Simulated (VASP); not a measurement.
Wanted: the native input for a VASP 6.6.1 run.

```
Task                   : single point
Functional             : PBEsol
Potentials or basis    : VASP PAW PBE potentials, release 64 (Ca_sv, Mg)
Cutoff                 : 520 eV
k mesh                 : 5 × 5 × 4
Occupations            : fermi-dirac, width 0.15 eV
Spin                   : no spin polarisation
Dipole correction      : no
Further INCAR settings : ALGO = Normal; EDIFF = 1e-06; NBANDS = 23
```

The structure of CaMg2 lies in POSCAR:

```
CaMg2
1.0
    6.0835703508      0.0000000000      0.0000000000
   -3.0417851754      5.2685261632      0.0000000000
    0.0000000000      0.0000000000      5.6076366946
Ca Mg
2 4
Direct
    0.3333333333      0.6666666667      0.5000000000
    0.6666666667      0.3333333333      0.5000000000
    0.6915410000      0.0000000000      0.0000000000
    0.0000000000      0.6915410000      0.0000000000
    0.3084590000      0.3084590000      0.0000000000
    0.0000000000      0.0000000000      0.5000000000
```

One way to write it, as run:

INCAR

```
SYSTEM = CaMg2
PREC = Accurate ; ENCUT = 520
EDIFF = 1E-6 ; ISMEAR = -1
SIGMA = 0.15 ; LREAL = .False.
LASPH = .True. ; NELM = 60
ALGO = Normal ; ISIF = 2
LWAVE = .False. ; LCHARG = .True.
GGA = PS ; LELF = .True.
LVHAR = .True. ; NBANDS = 23
```

KPOINTS

```
regular mesh
0
Gamma
  5 5 4
  0 0 0
```

Potentials or basis: VASP PAW PBE potentials, release 64 (Ca_sv, Mg).

Run with:

```console
$ cat potpaw_PBE.64/Ca_sv/POTCAR potpaw_PBE.64/Mg/POTCAR > POTCAR
$ mpirun -np 1 vasp_std > vasp.out
```

Results of the run:

* Pressure: -1.7 GPa
* Largest force: 0.022 eV/Å
* Band gap on the k mesh: zero (band 14 reaches 2.35 eV, above the bottom of band 15 at 1.82 eV)

Caveat: the PAW data sets were made with another functional, which shifts forces and pressure a little.

It took 60 s on 1 thread of Intel(R) Xeon(R) 6975P-C (Granite Rapids), on a shared host, peak memory 0.31 GiB.
